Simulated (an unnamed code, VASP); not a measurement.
## CO2 in two plane-wave programs

Wanted: the spread between two codes on one cell, functional and k mesh. The structure shown comes from an earlier run, which isn't shown and may have moved the atoms alone.

Program: the unnamed code. Level of theory: plane waves, with VASP 6.6.1 beside it; LDA. Results are calculated unless marked as measured.

## (1) The structure

It takes space group I-42d (No. 122, tetragonal). Conventional cell: a = 3.873 Å, b = 3.873 Å, c = 5.924 Å, α = 90.00°, β = 90.00°, γ = 90.00°. C has 4 O at 1.39 Å nearest. Nearest to O lie 2 C at 1.39 Å. Farther neighbours and most contacts between anions are not listed.

## (2) the unnamed code: elastic constants, LDA

The unnamed code runs on its default PAW (the set named soft_2) files.

Elastic constants are differences of stresses under small strains, so they test the stress and the mesh.

File input.yaml:

```yaml
crystal:
  lattice:
    - [-1.9364988646, 1.9364988646, 2.9622351622]
    - [1.9364988646, -1.9364988646, 2.9622351622]
    - [1.9364988646, 1.9364988646, -2.9622351622]
  atoms:
    - { symbol: C, position: [0.75, 0.25, 0.5] }
    - { symbol: C, position: [0.0, 0.0, 0.0] }
    - { symbol: O, position: [0.7012174161, 0.125, 0.0762174161] }
    - { symbol: O, position: [0.0487825839, 0.625, 0.9237825839] }
    - { symbol: O, position: [0.375, 0.2987825839, 0.4237825839] }
    - { symbol: O, position: [0.875, 0.9512174161, 0.5762174161] }
kpoints:
  mp_grid: { grid: [8, 8, 8] }
hamiltonian:
  xc: lda
scf:
  occupations: { method: gaussian, width: 0.02 }
output:
  forces: true
  stress: true
  eigenvalues: true
basis:
  ecutwfc: 290.0
elastic:
  mode: relaxed_ion
  stencil: two_point
```

The run is started by

```bash
$ dft run input.yaml --threads 4 --pin off --max-ram 16384MiB --backend cpu --events-out ev --progress --plain --runs-dir out
```

Numbers of over 12 decimals in the logs are rounded to 6 here.

The program printed:

```text
Warning: basis.ecutwfc = 290 eV is below the records' recommended 420 eV, and the density's cutoff is lower with it unless basis.ecutrho_ratio is high enough to keep the records' density cutoff: compare with a run at a higher cutoff
Engine: dft, aarch64-unknown-linux-gnu
Pseudopotentials: kind: paw
Pseudopotential: C, paw, valence charge 4, recommended cutoff 420 eV (normal), C.paw
Pseudopotential: O, paw, valence charge 6, recommended cutoff 420 eV (normal), O.paw
Functional definition: SPW92
  exchange = slater_x
  correlation = pw_c
Crystal: 6 atoms, lattice volume = 44.434 Å³
Basis set: ecut = 290 eV, 517 PW (Γ)
Bands: 22, of which v1, the nominal top of the filled ones, is band 16 counted from 1 (15 counted from 0)
Symmetry: 8 space group operations
Space group: I-42d (ITA 122), of the structure as read, at distance tolerance 3.5e-5 Å
k-points: 59 of 512 (time reversal used)
Non-local potential: C, projectors of the file, l = 0: 2, l = 1: 2, l = 2: 1
Non-local potential: O, projectors of the file, l = 0: 2, l = 1: 2, l = 2: 1
PAW form: soft (Blöchl's): semilocal exchange-correlation on the pseudo side does not see the compensation charge
PAW frozen core: C, regenerated for the run's functional, and the local potential with it (the file was generated under x = pbe(κ = 0.804, μ = 0.219515), c = pbe(β = 0.066725))
PAW frozen core: O, regenerated for the run's functional, and the local potential with it (the file was generated under x = pbe(κ = 0.804, μ = 0.219515), c = pbe(β = 0.066725))
PAW one-centre angular grid: C, 110 points (default); XC on 64 Gauss nodes
PAW one-centre angular grid: O, 110 points (default); XC on 64 Gauss nodes
Initial density: superposition of atomic densities (neutral atoms: chi_scale 0, normalization atom), corrected by the library's trained network
Initial wavefunctions: pseudopotential atomic-orbital guess
Functional: x = slater, c = lda
SCF iter   1: F=—  HF=-2700.080055 eV  |F-HF|=—  |Δ(HF+E_count)|=         —  Δρ=3.63e-2  dr2=2.14e-1  ethr=1.77e-3  ⟨swp⟩=5.8  Hψ=5851  notcnv=0
preconditioner: auto → none  [insulator: Δε(μ)=7.316 eV  Ē_g=19.167 eV  σ=0.020 eV  W_gap=1.00  n_scr=14 (ndim 8)  ℏωp=31.5 eV  f_vac=0.015  D(μ)=0.00/eV (n_scr^D=0)  ε∞_Penn≈3.7]
SCF iter   2: F=—  HF=-2699.996485 eV  |F-HF|=—  |Δ(HF+E_count)|=   8.36e-2  Δρ=1.17e-2  dr2=2.46e-2  ethr=6.70e-4  ⟨swp⟩=2.9  Hψ=2943  notcnv=0  defer=109
SCF iter   3: F=—  HF=-2699.991331 eV  |F-HF|=—  |Δ(HF+E_count)|=   5.15e-3  Δρ=5.53e-3  dr2=2.26e-3  ethr=7.68e-5  ⟨swp⟩=2.0  Hψ=2155  notcnv=0  defer=109
SCF iter   4: F=—  HF=-2699.991221 eV  |F-HF|=—  |Δ(HF+E_count)|=   1.10e-4  Δρ=2.26e-3  dr2=3.40e-4  ethr=7.05e-6  ⟨swp⟩=3.0  Hψ=2116  notcnv=0  defer=109
SCF iter   5: F=—  HF=-2699.991247 eV  |F-HF|=—  |Δ(HF+E_count)|=   2.63e-5  Δρ=4.20e-4  dr2=1.12e-5  ethr=1.06e-6  ⟨swp⟩=2.0  Hψ=2133  notcnv=0  defer=109
SCF iter   6: F=—  HF=-2699.991250 eV  |F-HF|=—  |Δ(HF+E_count)|=   2.69e-6  Δρ=4.14e-5  dr2=1.13e-7  ethr=3.49e-8  ⟨swp⟩=2.5  Hψ=2167  notcnv=0  defer=109
SCF iter   7: F=—  HF=-2699.991250 eV  |F-HF|=—  |Δ(HF+E_count)|=   6.72e-7  Δρ=2.01e-6  dr2=3.38e-10  ethr=3.53e-10  ⟨swp⟩=2.8  Hψ=2261  notcnv=0  defer=109
SCF iter   8: F=—  HF=-2699.991250 eV  |F-HF|=—  |Δ(HF+E_count)|=  1.46e-10  Δρ=6.90e-8  dr2=7.79e-13  ethr=1.06e-12  ⟨swp⟩=2.5  Hψ=1993  notcnv=0  defer=109
SCF iter   9: F=-2699.991250 eV  HF=-2699.991250 eV  |F-HF|=0.00e0  |Δ(HF+E_count)|=  4.55e-13  Δρ=8.97e-9  dr2=7.61e-15  ethr=1.00e-12  ⟨swp⟩=9.8  Hψ=5672  notcnv=0
SCF 1 converged in 9 iterations: F = -2699.991250 eV  dr2 = 7.61e-15
  greatest PAW one-centre occupation: 0.866 electrons in one spin orbital (limit 2), on the O atom at site 5 (counted from 0), in its partial waves of l = 0
relax step   1: F+E_penalty+E_count = -2699.99125049 eV  Δ(F+E_penalty+E_count) = +0.000e0 eV  max|allowed force component| = 1.097e-3 eV/Å  Δτ_max = 0.0000 Å  (9 SCF iters, accepted)
[...]
relax step   2: F+E_penalty+E_count = -2699.99403139 eV  Δ(F+E_penalty+E_count) = -6.290e-5 eV  max|allowed force component| = 5.312e-4 eV/Å  Δτ_max = 0.0008 Å  (8 SCF iters, accepted)
[...]
relax step   3: F+E_penalty+E_count = -2699.99403141 eV  Δ(F+E_penalty+E_count) = -1.702e-8 eV  max|allowed force component| = 7.989e-6 eV/Å  Δτ_max = 0.0000 Å  (6 SCF iters, accepted)
iter 1 solved again at ethr=1.00e-12 eV; its pass at ethr=3.10e-3 eV (dr2=9.85e-15 eV) is discarded
SCF iter   1: F=—  HF=-2699.994031 eV  |F-HF|=—  |Δ(HF+E_count)|=         —  Δρ=6.87e-9  dr2=2.95e-15  ethr=1.00e-12  ⟨swp⟩=2.6  Hψ=12415  notcnv=0
SCF iter   2: F=-2699.994031 eV  HF=-2699.994031 eV  |F-HF|=1.36e-12  |Δ(HF+E_count)|=  9.09e-13  Δρ=3.39e-9  dr2=6.79e-16  ethr=1.00e-12  ⟨swp⟩=4.2  Hψ=6745  notcnv=0
SCF 43 converged in 2 iterations: F = -2699.994031 eV  dr2 = 6.79e-16
SCF converged after 5 iterations
Free energy (F): -2699.991251 eV
Harris-Foulkes:  -2699.991251 eV  (|F-HF|=9.09e-13)
Internal energy: -2699.991251 eV  (E = F + TS)
E sigma→0 (E₀):  -2699.991251 eV
Fermi energy:    9.262506 eV
--- Per-component energies (eV) ---
  E_band       = -103.808268
  E_kinetic    = 896.147222
  E_local      = -1682.608720  (includes V_loc(G=0)·N_el)
  E_nonlocal   = 238.446716
  E_hartree    = 547.949165
  E_xc         = -386.537086
  E_vxc        = -493.236464  (∫ρ·V_xc dr)
  E_paw        = -768.262316  (= ΣΔE_a)
  E_vpaw       = -158.502922  (= ΣTr[D̂ρ^β])
  E_aug_tail   = 0.047569  (compensation charges beyond the density's cutoff)
  E_ewald      = -1545.687152
  E_core_change = 0.513351  (= ΣΔE_core)
  E_smearing   = -0.000000  (= −TS)
  E_closure    = -0.000000  (closes the sum)
  Σ components = -2699.991251   (vs F -2699.991251, Δ=0.00e0)
--- Forces (eV/Å), atoms counted from 1 ---
  atom   1  C     -0.00000000    -0.00000000     0.00000000
  atom   2  C     -0.00000000     0.00000000     0.00000000
  atom   3  O      0.00000000    -0.00000041    -0.00000000
  atom   4  O     -0.00000000     0.00000041    -0.00000000
  atom   5  O      0.00000041    -0.00000000    -0.00000000
  atom   6  O     -0.00000041    -0.00000000     0.00000000
  max |Σ_I F_I| component: 9.71e-17 eV/Å
--- Stress (GPa, compression-positive) ---
       -0.020364       0.000000       0.000000
        0.000000      -0.020364      -0.000000
        0.000000      -0.000000      -0.011495
  P = ⅓ Tr σ = -0.0174 GPa (-0.174 kbar)
--- Band table (eV; the first three rows and the last of 59) ---
  k-point 0: bands = [... 12 lower, 4.0155, 4.6054, 4.6054, 5.1003, 12.9931, 14.9784, 15.0233, 15.0233, ... 2 higher]
  k-point 1: bands = [... 12 lower, 4.1959, 4.2999, 4.5064, 4.9199, 13.2323, 15.0616, 15.1671, 15.3270, ... 2 higher]
  k-point 2: bands = [... 12 lower, 4.2582, 4.3000, 4.5882, 4.7814, 13.6610, 15.0190, 15.6938, 15.7297, ... 2 higher]
  k-point 58: bands = [... 12 lower, 2.5545, 2.5545, 5.4611, 5.4611, 14.3368, 14.3368, 16.3738, 16.3738, ... 2 higher]
--- Elastic constants: 4 strain directions × 2 members + reference (group order 8) ---
  dense FFT box of the reference and of every strained cell: 24×24×24
  strains applied: 11, 33, 23, 12; error gains: componentwise 1.00 (the most a stress slope's error grows in a printed constant), spectral 1.41 (1 for all six strains in a standard setting)
  reference relaxed by the batch: 3 steps; max|allowed force component| 1.10e-3 eV/Å at the deck's positions, 4.36e-7 at the last accepted step, 4.14e-7 by the solve of record
  largest displacement 4.4e-5 Å; the constants are those of the deck's cell at these positions:
  atoms:
    - { symbol: C, position: [0.75, 0.250000, 0.500000] }
    - { symbol: C, position: [0, 0, 0] }
    - { symbol: O, position: [0.701206, 0.125, 0.076206] }
    - { symbol: O, position: [0.048794, 0.625, 0.923794] }
    - { symbol: O, position: [0.375, 0.298794, 0.423794] }
    - { symbol: O, position: [0.875000, 0.951206, 0.576206] }
  C = ∂σ_k/∂η_j (tension-positive GPa; Voigt order 11 22 33 23 13 12):
       337.289    -12.537    136.009      0.000      0.000      0.000
       -12.537    337.289    136.009     -0.000      0.000      0.000
       136.686    136.686    314.427     -0.000      0.000     -0.000
         0.000      0.000     -0.000    177.375      0.000     -0.000
         0.000      0.000      0.000      0.000    177.375      0.000
         0.000     -0.000      0.000      0.000     -0.000    111.101
  reference stress σ⁰ (GPa):      0.020      0.020      0.011      0.000     -0.000     -0.000
  C* (energy form; C + prestress term) asymmetry max|C*_kj − C*_jk| = 6.680e-1 GPa — a small one proves nothing (zero by symmetry where the batch's group is 432, −43m or m−3m); a large one is finite-difference/SCF noise where every solve meets its electron count
  moduli (Voigt/Reuss/Hill, GPa): K = 167.70/159.06/163.38   G = 141.76/120.51/131.13   E = 310.37   ν = 0.183
  mechanically stable: yes (min eigenvalue of sym C = 111.10 GPa)
  strain η (Voigt 11):  stress-route row diagonal C_11 = 337.29 GPa, energy-path curvature d²(F+E_count+ΔE)/dδ²/Ω₀ = 228.69 GPa
         δ    σ_11 (GPa)             F (eV)   n_scf  n_hpsi   n_pw
    -2.000e-3      -0.6568       -2699.9939290       2   19856    513   relax 4 steps, max|allowed force component| 1.39e-5 eV/Å
     2.000e-3       0.6924       -2699.9912152       2   19811    517   relax 3 steps, max|allowed force component| 1.13e-6 eV/Å
  strain η (Voigt 33):  stress-route row diagonal C_33 = 314.43 GPa, energy-path curvature d²(F+E_count+ΔE)/dδ²/Ω₀ = 283.11 GPa
         δ    σ_33 (GPa)             F (eV)   n_scf  n_hpsi   n_pw
    -2.000e-3      -0.6561       -2699.9966089       2   12162    517   relax 3 steps, max|allowed force component| 2.39e-7 eV/Å
     2.000e-3       0.6016       -2699.9874355       2   12184    517   relax 3 steps, max|allowed force component| 1.04e-7 eV/Å
  strain η (Voigt 23):  stress-route row diagonal C_44 = 177.37 GPa, energy-path curvature d²(F+E_count+ΔE)/dδ²/Ω₀ = 196.64 GPa
         δ    σ_23 (GPa)             F (eV)   n_scf  n_hpsi   n_pw
    -2.000e-3      -0.3547       -2699.9919304       2   31372    517   relax 6 steps, max|allowed force component| 5.83e-6 eV/Å
     2.000e-3       0.3548       -2699.9919304       2   31397    517   relax 4 steps, max|allowed force component| 4.90e-5 eV/Å
  strain η (Voigt 12):  stress-route row diagonal C_66 = 111.10 GPa, energy-path curvature d²(F+E_count+ΔE)/dδ²/Ω₀ = 131.01 GPa
         δ    σ_12 (GPa)             F (eV)   n_scf  n_hpsi   n_pw
    -2.000e-3      -0.2222       -2699.9940314       2   19792    517   relax 5 steps, max|allowed force component| 3.06e-6 eV/Å
     2.000e-3       0.2222       -2699.9940314       2   19778    517   relax 3 steps, max|allowed force component| 7.99e-6 eV/Å
```

Wall time 59 s (4 threads of Arm Neoverse V1, shared host); peak memory 0.4 GiB.

The column dr2 measures how far the density is from self-consistency, as an energy; F and HF (Harris–Foulkes) agree once it is small.

[end of part 1 of 2]

[Lines on the potential files, build, host, timing and source positions are cut from VASP's logs without a mark.]

[Logs are printed without paths, hosts, clocks, repeated set-up lines and the standing remarks that a program may print on its own settings, such as how far it seeks lower states.]

[Hosts, paths, dates, database ids (printed as entryN), source tags and the programs' standing remarks are cut or masked in the printed files.]

[VASP runs that did not converge can be left out without a line of their own.]
